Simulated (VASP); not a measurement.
# BaF2 (Frankdicksonite) with SCAN: from relaxation to properties, part 2 of 2

What structure does BaF2 (Frankdicksonite) take at this level, and what are its properties? The start is a cell from a database of measured crystal structures.

VASP 6.6.1; SCAN; plane waves and PAW (Ba_sv, F).

So far, gap on the k-mesh (eV): step 2 (full relaxation (SCAN)) 7.20; step 5 (density of states (SCAN)) 7.21. The relaxed cell has a = 6.212 Å (conventional setting).

## 6. Zone-centre phonons (SCAN)

Zone-centre modes test whether the atoms sit at a minimum within this cell. IBRION = 6 takes the force constants from differences of forces between displaced cells, so the forces must be tight.

Contents of INCAR:

```
SYSTEM = BaF2
PREC = Accurate
ENCUT = 520
EDIFF = 1E-08
NELM = 100
ISMEAR = 0
SIGMA = 0.05
LREAL = .FALSE.
ALGO = Normal
METAGGA = SCAN
LASPH = .TRUE.
NBANDS = 18
LORBIT = 11
LWAVE = .FALSE.
LCHARG = .FALSE.
KPAR = 2
IBRION = 6
NFREE = 2
POTIM = 0.015
ISIF = 2
NSW = 1
```

Contents of POSCAR:

```
BaF2
1.0
    0.0000000000      3.1057688478      3.1057688478
    3.1057688478      0.0000000000      3.1057688478
    3.1057688478      3.1057688478      0.0000000000
Ba F
1 2
Direct
    0.0000000000      0.0000000000      0.0000000000
    0.2500000000      0.2500000000      0.2500000000
    0.7500000000      0.7500000000      0.7500000000
```

Contents of KPOINTS:

```
Automatic mesh
0
Gamma
8 8 8
0 0 0
```

PAW data sets: Ba_sv and F (PBE family, release 64).

Run with:

```console
mpirun -np 2 vasp_std
```

Run time: 20 min. Hardware: 2 MPI ranks of AMD EPYC 7R43, shared host; peak memory 0.57 GiB.

The last energy, forces, stress and levels in OUTCAR belong to the last displaced cell, not to the cell of POSCAR.

Numbers from this step:

* bands: 18
* irreducible k-points: 29
* pressure of the cell: -0.01501 GPa
* largest force of the cell: 0 eV/Å

Transverse limit, no LO-TO splitting. The modes at Γ (shares of kinetic energy by element, %):

```tsv
mode	frequency (cm⁻¹)	symmetry	Ba %	F %
1	-2.6	acoustic	79	21
2	-2.6	acoustic	79	21
3	-2.6	acoustic	79	21
4	189.1	T1u	21	79
5	189.1	T1u	21	79
6	189.1	T1u	21	79
7	247.7	T2g	0	100
8	247.7	T2g	0	100
9	247.7	T2g	0	100
```

Displacements in mode 5 (189.1 cm⁻¹), the largest set to 1:
```
Ba1  0.17 -0.05 -0.27
F2  -0.62  0.20  1.00
F3  -0.62  0.20  1.00
```

Displacements in mode 9 (247.7 cm⁻¹), the largest set to 1:
```
Ba1  0.00  0.00  0.00
F2  -0.22 -0.24  1.00
F3   0.22  0.24 -1.00
```

The three acoustic modes lie within 2.6 cm⁻¹ of zero, and all others are real. By the characters of their eigenvectors the optical modes sort into (cm⁻¹) Raman active: T2g 248; infrared active: T1u 189. With a centre of inversion no mode is active in both.

## 7. Dielectric tensor and Born charges (SCAN)

The response to a static field gives the electronic dielectric tensor and the Born charges. It needs tightly converged orbitals, hence the small EDIFF.

Contents of INCAR:

```
SYSTEM = BaF2
PREC = Accurate
ENCUT = 520
EDIFF = 1E-07
NELM = 100
ISMEAR = 0
SIGMA = 0.01
LREAL = .FALSE.
ALGO = Normal
METAGGA = SCAN
LASPH = .TRUE.
NBANDS = 18
LORBIT = 11
LWAVE = .FALSE.
LCHARG = .FALSE.
LCALCEPS = .TRUE.
LPEAD = .TRUE.
```

POSCAR is that of step 6.

Contents of KPOINTS:

```
Automatic mesh
0
Gamma
6 6 6
0 0 0
```

Run with:

```console
mpirun -np 2 vasp_std
```

Wall time 61 min (2 MPI ranks); peak memory 0.67 GiB; 2 h of CPU time.

Energies printed during the response cycles are not total energies of the cell.

Numbers from this step:

| Property | Result |
| --- | --- |
| irreducible k-points | 16 |

Electronic dielectric tensor with local fields:

```
2.27 0.00 0.00
0.00 2.27 0.00
0.00 0.00 2.27
```

Born effective charge (e), principal values of the symmetric part by kind of site:

```tsv
atom	atoms with these values	low	middle	high	mean
Ba1	1	2.59	2.59	2.59	2.59
F2	2	-1.29	-1.29	-1.29	-1.29
```

In full for Ba1:

```
2.59 0.00 0.00
0.00 2.59 0.00
0.00 0.00 2.59
```

The Born charges sum to zero; the printed set may have that rule imposed, so this is no test. Born charges and mode vectors give each infrared mode its dipole; summed over the modes, dipole squared over frequency squared adds 5.16 to the electronic 2.27, for a mean static constant of 7.43. With one infrared mode the Lyddane-Sachs-Teller relation, LO/TO = (ε0/ε∞)^½, puts the longitudinal line at 342 cm⁻¹. The mean Born charge of F, -1.29 e, exceeds its nominal -1, the mark of charge that flows along bonds as atoms move.

## 8. Field gradients at the nuclei (SCAN)

Field gradients probe how far the charge around each nucleus departs from cubic symmetry; LASPH keeps the non-spherical terms inside the spheres.

Changes to INCAR since step 7:

```diff
@@ -6,3 +6,3 @@
 ISMEAR = 0
-SIGMA = 0.01
+SIGMA = 0.05
 LREAL = .FALSE.
@@ -15,3 +15,3 @@
 LCHARG = .FALSE.
-LCALCEPS = .TRUE.
-LPEAD = .TRUE.
+KPAR = 2
+LEFG = .TRUE.
```

POSCAR is that of step 7.

Contents of KPOINTS:

```
Automatic mesh
0
Gamma
8 8 8
0 0 0
```

Run with:

```console
mpirun -np 2 vasp_std
```

Run time: 3.4 min. Hardware: 2 MPI ranks; peak memory 0.37 GiB; 6.7 min of CPU time.

Numbers from this step:

| Quantity | Value |
| --- | --- |
| SCF cycles | 18 |
| irreducible k-points | 29 |
| free energy (TOTEN) | -58.9421 eV |
| Fermi energy | -2.314 eV |
| pressure | -0.01885 GPa |
| valence top at k | -0.25, 0.25, 0 |
| gap on the k-mesh | 7.202 eV |
| least direct gap on the k-mesh | 7.283 eV |

Electric field gradients, by row:

```tsv
atom	Vxx (V/Å²)	Vyy (V/Å²)	Vzz (V/Å²)	asymmetry
Ba1	0	0	0	-
F2	0.004	0.004	-0.008	-
F3	0.004	0.004	-0.008	-
```

All gradients vanish within the noise.

The run ends at a pressure of -0.02 GPa.

## 9. Results

| Property | Result |
| --- | --- |
| relaxed volume | 19.97 Å³/atom |
| relaxed conventional cell a, b, c | 6.212, 6.212, 6.212 Å |
| space group after relaxing, within 0.02 Å | Fm-3m (No. 225) |
| band gap | 7.20 eV, indirect (least direct gap of that run 7.28 eV) |
| gap among the points of the DOS mesh alone, an upper bound | 7.21 eV |
| highest zone-centre mode | 248 cm⁻¹ |
| static dielectric constant from modes and Born charges, mean | 7.43 |
| LO mode by the Lyddane-Sachs-Teller relation | 342 cm⁻¹ |
| electronic dielectric constant, mean | 2.27 |
| largest field gradient Vzz | zero within the noise on all sites |

What this shows: With SCAN, BaF2 (Frankdicksonite) relaxes to 19.97 Å³/atom in space group Fm-3m (held by the symmetry of the run) and has an indirect gap of 7.20 eV. Against the listed cell the volume lies +0.6 %. Band structure (SCAN): The path shows an indirect gap of 7.20 eV (valence top between K and Γ, conduction bottom at Γ). The least direct gap is 7.28 eV. Zone-centre phonons (SCAN): The highest mode in this list at Γ, 247.7 cm⁻¹, is mostly motion of F (100 % of the kinetic energy). Dielectric tensor and Born charges (SCAN): The electronic dielectric tensor with local fields is isotropic, 2.27. Dielectric tensor and Born charges (SCAN): Mean Born effective charge: Ba1 2.59, F2 -1.29 e. Spin-orbit coupling is left out, and with elements this heavy it would split and shift bands near the edges, and it can change the kind of a small gap. Modes at Γ alone can't show that the crystal is stable at other wave vectors, and the LO-TO splitting is not included. No search among competing phases was made, and a listed structure need not be the one stable at ambient conditions. All values are for a static lattice at zero temperature.

[Lines on the potential files, build, host, timing and source positions are cut from VASP's logs without a mark.]

[Logs are printed without paths, hosts, clocks, repeated set-up lines and the standing remarks that a program may print on its own settings, such as how far it seeks lower states.]

[Hosts, paths, dates, database ids (printed as entryN), source tags and the programs' standing remarks are cut or masked in the printed files.]

[A measured line is paired with the nearest computed mode of its activity, which favours agreement.]

[In band tables of VASP the shares of atoms and orbitals are scaled to a sum of 1 inside the atoms' spheres.]
